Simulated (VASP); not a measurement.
# Re2C (P6_3/mmc) in VASP: a series of runs, part 2 of 2

VASP 6.6.1. The steps go on from the part before.

**4. Single point, r2SCAN (12.66 Å³/atom)**

This run uses another cell than the first one, of 12.66 Å³/atom.

POSCAR

```
Re2C
1.0
    2.9477828205      0.0000000000      0.0000000000
   -1.4738914102      2.5528548074      0.0000000000
    0.0000000000      0.0000000000     10.0968756825
Re C
4 2
Direct
    0.3333333333      0.6666666667      0.6087200939
    0.6666666667      0.3333333333      0.1087200939
    0.6666666667      0.3333333333      0.3912799061
    0.3333333333      0.6666666667      0.8912799061
    0.3333333333      0.6666666667      0.2500000000
    0.6666666667      0.3333333333      0.7500000000
```

INCAR.step1

```
SYSTEM = Re2C
PREC = Accurate
ENCUT = 520
ISMEAR = 0
SIGMA = 0.1
LREAL = .False.
LASPH = .True.
NELM = 60
NBANDS = 27
GGA = PE
ALGO = Normal
EDIFF = 1E-4
LWAVE = .True.
LCHARG = .False.
```

INCAR.step2

```
SYSTEM = Re2C
PREC = Accurate
ENCUT = 520
EDIFF = 1E-6
ISMEAR = 0
SIGMA = 0.1
LREAL = .False.
LASPH = .True.
NELM = 60
ALGO = Normal
ISIF = 2
LWAVE = .False.
LCHARG = .False.
METAGGA = R2SCAN
LMIXTAU = .True.
NBANDS = 27
ISTART = 1
```

KPOINTS

```
regular mesh
0
Gamma
  15 15 4
  0 0 0
```

Potentials or basis: VASP PAW PBE potentials, release 64 (Re, C).

Launch:

```sh
cat potpaw_PBE.64/Re/POTCAR potpaw_PBE.64/C/POTCAR > POTCAR
cp INCAR.step1 INCAR
mpirun -np 1 vasp_std > vasp.out
cp INCAR.step2 INCAR
mpirun -np 1 vasp_std > vasp.out
```

OUTCAR:

```text
SYSTEM = Re2C
   PREC = Accurate
   ENCUT = 520
   EDIFF = 1E-6
   ISMEAR = 0
   LREAL = .False.
   LASPH = .True.
   NELM = 60
   ISIF = 2
   METAGGA = R2SCAN
   ISTART = 1

 ion  position               nearest neighbor table
   1  0.333  0.667  0.609-   6 2.22   6 2.22   6 2.22   3 2.78   3 2.78   3 2.78   4 2.85
   2  0.667  0.333  0.109-   5 2.22   5 2.22   5 2.22   4 2.78   4 2.78   4 2.78   3 2.85
   3  0.667  0.333  0.391-   5 2.22   5 2.22   5 2.22   1 2.78   1 2.78   1 2.78   2 2.85
   4  0.333  0.667  0.891-   6 2.22   6 2.22   6 2.22   2 2.78   2 2.78   2 2.78   1 2.85
   5  0.333  0.667  0.250-   2 2.22   3 2.22   2 2.22   3 2.22   2 2.22   3 2.22
   6  0.667  0.333  0.750-   1 2.22   4 2.22   1 2.22   4 2.22   1 2.22   4 2.22

  LATTYP: Found a hexagonal cell.
 ALAT       =     2.9477828205
 C/A-ratio  =     3.4252440893

  Lattice vectors:

 A1 = (   2.9477828205,   0.0000000000,   0.0000000000)
 A2 = (  -1.4738914102,   2.5528548074,   0.0000000000)
 A3 = (   0.0000000000,   0.0000000000,  10.0968756825)

Analysis of symmetry for initial positions (statically):
=====================================================================
 Subroutine PRICEL returns:
 Original cell was already a primitive cell.

 Routine SETGRP: Setting up the symmetry group for a
 hexagonal supercell.

 Subroutine GETGRP returns: Found 24 space group operations
 (whereof 12 operations were pure point group operations)
 out of a pool of 24 trial point group operations.

The static configuration has the point symmetry D_3d.
 The point group associated with its full space group is D_6h.

Analysis of symmetry for dynamics (positions and initial velocities):
=====================================================================
 Subroutine PRICEL returns:
 Original cell was already a primitive cell.

 Routine SETGRP: Setting up the symmetry group for a
 hexagonal supercell.

 Subroutine GETGRP returns: Found 24 space group operations
 (whereof 12 operations were pure point group operations)
 out of a pool of 24 trial point group operations.

The dynamic configuration has the point symmetry D_3d.
 The point group associated with its full space group is D_6h.

 Subroutine INISYM returns: Found 24 space group operations
 (whereof 12 operations are pure point group operations),
 and found     1 'primitive' translations

----------------------------------------------------------------------------------------

                                     Primitive cell

  volume of cell :      75.9816

  direct lattice vectors                    reciprocal lattice vectors
     2.947782821  0.000000000  0.000000000     0.339238017  0.195859161  0.000000000
    -1.473891410  2.552854807  0.000000000     0.000000000  0.391718321  0.000000000
     0.000000000  0.000000000 10.096875683     0.000000000  0.000000000  0.099040538

  length of vectors
     2.947782821  2.947782820 10.096875683     0.391718321  0.391718321  0.099040538

  position of ions in fractional coordinates (direct lattice)
     0.333333333  0.666666667  0.608720094
     0.666666667  0.333333333  0.108720094
     0.666666667  0.333333333  0.391279906
     0.333333333  0.666666667  0.891279906
     0.333333333  0.666666667  0.250000000
     0.666666667  0.333333333  0.750000000

  ion indices of the primitive-cell ions
   primitive index   ion index
                 1           1
[... 37 lines left out ...]
  0.200000  0.000000  0.000000      6.000000
  0.266667  0.000000  0.000000      6.000000
  0.333333 -0.000000  0.000000      6.000000
[... 16 lines left out ...]
  0.333333  0.200000  0.000000     12.000000
  0.400000  0.200000  0.000000      6.000000
 [... further k-points ...]
   k-points           NKPTS =     81   k-points in BZ     NKDIM =     81   number of bands    NBANDS=     27
   number of dos      NEDOS =    301   number of ions     NIONS =      6
   total plane-waves  NPLWV =  46080
   dimension x,y,z NGX =    24 NGY =   24 NGZ =   80
   dimension x,y,z NGXF=    48 NGYF=   48 NGZF=  160
   ions per type =               4   2
   NGX,Y,Z   is equivalent  to a cutoff of  13.54, 13.54, 13.17 a.u.
   NGXF,Y,Z  is equivalent  to a cutoff of  27.07, 27.07, 26.34 a.u.
 SYSTEM =  Re2C
   PREC   = accura    normal or accurate (medium, high low for compatibility)
   ISTART =      1    job   : 0-new  1-cont  2-samecut
   ICHARG =      0    charge: 1-file 2-atom 10-const
   ISPIN  =      1    spin polarized calculation?
   LNONCOLLINEAR =      F non collinear calculations
   LSORBIT =      F    spin-orbit coupling
   LASPH  =      T    aspherical Exc in radial PAW
   ENCUT  =  520.0 eV  38.22 Ry    6.18 a.u.   5.48  5.48 18.77*2*pi/ulx,y,z
   NELM   =     60;   NELMIN=  2; NELMDL=  0     # of ELM steps
   EDIFF  = 0.1E-05   stopping-criterion for ELM
   LREAL  =      F    real-space projection
   EDIFFG = 0.1E-04   stopping-criterion for IOM
   NSW    =      0    number of steps for IOM
   IBRION =     -1    ionic relax: 0-MD 1-quasi-New 2-CG
   NFREE  =      0    steps in history (QN), initial steepest desc. (CG)
   ISIF   =      2    stress and relaxation
   ISYM   =      2    0-nonsym 1-usesym 2-fastsym
   POTIM  = 0.5000    time-step for ionic-motion
   TEBEG  =    0.0;   TEEND  =   0.0 temperature during run
   PSTRESS=    0.0 pullay stress
   NELECT =      36.0000    total number of electrons
   NUPDOWN=      -1.0000    fix difference up-down
   EMIN   =  10.00;   EMAX   =-10.00  energy-range for DOS
   EFERMI =   0.00;   METHOD = LEGACY
   ISMEAR =     0;   SIGMA  =   0.10  broadening in eV -4-tet -1-fermi 0-gaus
   EFERMI_NEDOS =   21; number of points for ismear=-14 and -15
   IALGO  =     38    algorithm
   IMIX   =      4    mixing-type and parameters
     AMIX     =   0.40;   BMIX     =  1.00
     AMIX_MAG =   1.60;   BMIX_MAG =  1.00
  volume/ion in A,a.u.               =      12.66        85.46
  Fermi-wavevector in a.u.,A,eV,Ry     =   1.276261  2.411783 22.161739  1.628842
  Thomas-Fermi vector in A             =   2.408927
   LORBIT       =      0    0 simple, 1 ext, 2 COOP (PROOUT), +10 PAW based schemes
   METAGGA = R2SCAN    functional components
   LHFCALC =     F    Hartree Fock is set to
   AEXX    =    0.0000 exact exchange contribution
   IVDW    =     0    specifies the selected vdW correction
   LEPSILON=     F    determine dielectric tensor
   LRPA    =     F    only Hartree local field effects (RPA)
 non-spin polarized calculation
 Gauss-broadening in eV      SIGMA  =   0.10
  energy-cutoff  :      520.00
  volume of cell :       75.98
 maximum number of plane-waves:      2089
 NGX is ok and might be reduce to    24
   NGX = 11   NGY = 11   NGZ = 37

 number of electron      36.0000003 magnetization

 Free energy of the ion-electron system (eV)
  ---------------------------------------------------
  ext. energy  EPLUGINS =         0.00000000
  ---------------------------------------------------
  free energy    TOTEN  =      -229.33240708 eV

  energy without entropy =     -229.32622487  energy(sigma->0) =     -229.32931597

 E-fermi :   7.4459     XC(G=0): -14.3784

 val. band max:        7.4252973218   @ k =   0.2000   0.0000   0.2500
 cond. band min:       7.4671978703   @ k =   0.2000   0.0667   0.5000
 fundamental gap:      0.0419005485
 Fermi energy:         7.4459026443

 k-point     1 :       0.0000    0.0000    0.0000
  band No.  band energies     occupation
      1      -7.0535      2.00000
      2      -6.5017      2.00000
      3      -1.8934      2.00000
      4      -0.5038      2.00000
      5       1.9854      2.00000
      6       2.0942      2.00000
[... 709 lines left out ...]
     26      11.6953      0.00000
     27      12.4342      0.00000

 [... further k-points ...]

------------------------ aborting loop because EDIFF is reached ----------------------------------------

  FORCE on cell =-STRESS in cart. coord.  units (eV):
  Direction    XX          YY          ZZ          XY          YZ          ZX
  --------------------------------------------------------------------------------------
  -------------------------------------------------------------------------------------
  Total      -14.9807473    -14.9807473    -14.8696311     -0.0000000      0.0000000     -0.0000000
  in kB     -315.8896902   -315.8896902   -313.5466528     -0.0000000      0.0000000     -0.0000000
  external PRESSURE =    -315.1086777 kB  Pullay stress =       0.0000000 kB

 VOLUME and BASIS-vectors are now :
 -----------------------------------------------------------------------------
  energy-cutoff  :      520.00
  volume of cell :       75.98
      direct lattice vectors                 reciprocal lattice vectors
     2.947782821  0.000000000  0.000000000     0.339238017  0.195859161  0.000000000
    -1.473891410  2.552854807  0.000000000     0.000000000  0.391718321  0.000000000
     0.000000000  0.000000000 10.096875683     0.000000000  0.000000000  0.099040538

 POSITION                                       TOTAL-FORCE (eV/Angst)
 -----------------------------------------------------------------------------------
     -0.00000      1.70190      6.14617        -0.000000     -0.000000     -0.109470
      1.47389      0.85095      1.09773         0.000000      0.000000     -0.109470
      1.47389      0.85095      3.95070         0.000000      0.000000      0.109470
     -0.00000      1.70190      8.99914        -0.000000     -0.000000      0.109470
     -0.00000      1.70190      2.52422         0.000000      0.000000      0.000000
      1.47389      0.85095      7.57266        -0.000000     -0.000000      0.000000
 -----------------------------------------------------------------------------------
    total drift:                               -0.000000      0.000000     -0.000000

  FREE ENERGIE OF THE ION-ELECTRON SYSTEM (eV)
  ---------------------------------------------------
  free  energy   TOTEN  =      -229.3324070751 eV

  energy  without entropy=     -229.3262248664  energy(sigma->0) =     -229.32931597
```

Run time: 16 min. Hardware: 1 thread of Intel Xeon 8259CL, shared host; peak memory 0.31 GiB.

What came out:

| Quantity | Value |
| --- | --- |
| Free energy | -229.3324 eV |
| Pressure | -31.5 GPa |
| Largest force | 0.109 eV/Å |
| Band gap on the k mesh | zero (bands 18 and 19 overlap by 2.83 eV) |

Forces on the atoms (eV/Å):
```
Re   0.000  0.000 -0.109
Re   0.000  0.000 -0.109
Re   0.000  0.000  0.109
Re   0.000  0.000  0.109
C    0.000  0.000  0.000
C    0.000  0.000  0.000
```

Caveat: the cell stands under tension; the PAW data sets were made with another functional, which shifts forces and pressure a little; spin-orbit coupling is left out, which moves the levels of the heavy elements.

**5. Summary**

| cell | gap on the mesh (eV) | pressure (GPa) | largest force (eV/Å) |
| --- | --- | --- | --- |
| a = 2.846, b = 2.846, c = 9.844 Å, angles 90.0, 90.0, 120.0°, 6 atoms | none | 2.0 | 0.18 |
| a = 2.908, b = 2.908, c = 9.999 Å, angles 90.0, 90.0, 120.0°, 6 atoms | none | -20.3 | 0.13 |
| a = 2.948, b = 2.948, c = 10.097 Å, angles 90.0, 90.0, 120.0°, 6 atoms | none | -31.5 | 0.11 |

Alike in all rows: task single point; level r2SCAN; potentials or basis VASP PAW PBE potentials, release 64 (Re, C); no spin polarisation; k mesh 15 × 15 × 4; cutoff (eV) 520; smearing gaussian 0.1 eV.

Caveats: the PAW data sets were made with another functional, which shifts forces and pressure a little; spin-orbit coupling is left out, which moves the levels of the heavy elements; the cell stands under tension (at least some runs).

Total energies depend on the potentials used, so only differences within one code and one set of settings carry meaning.
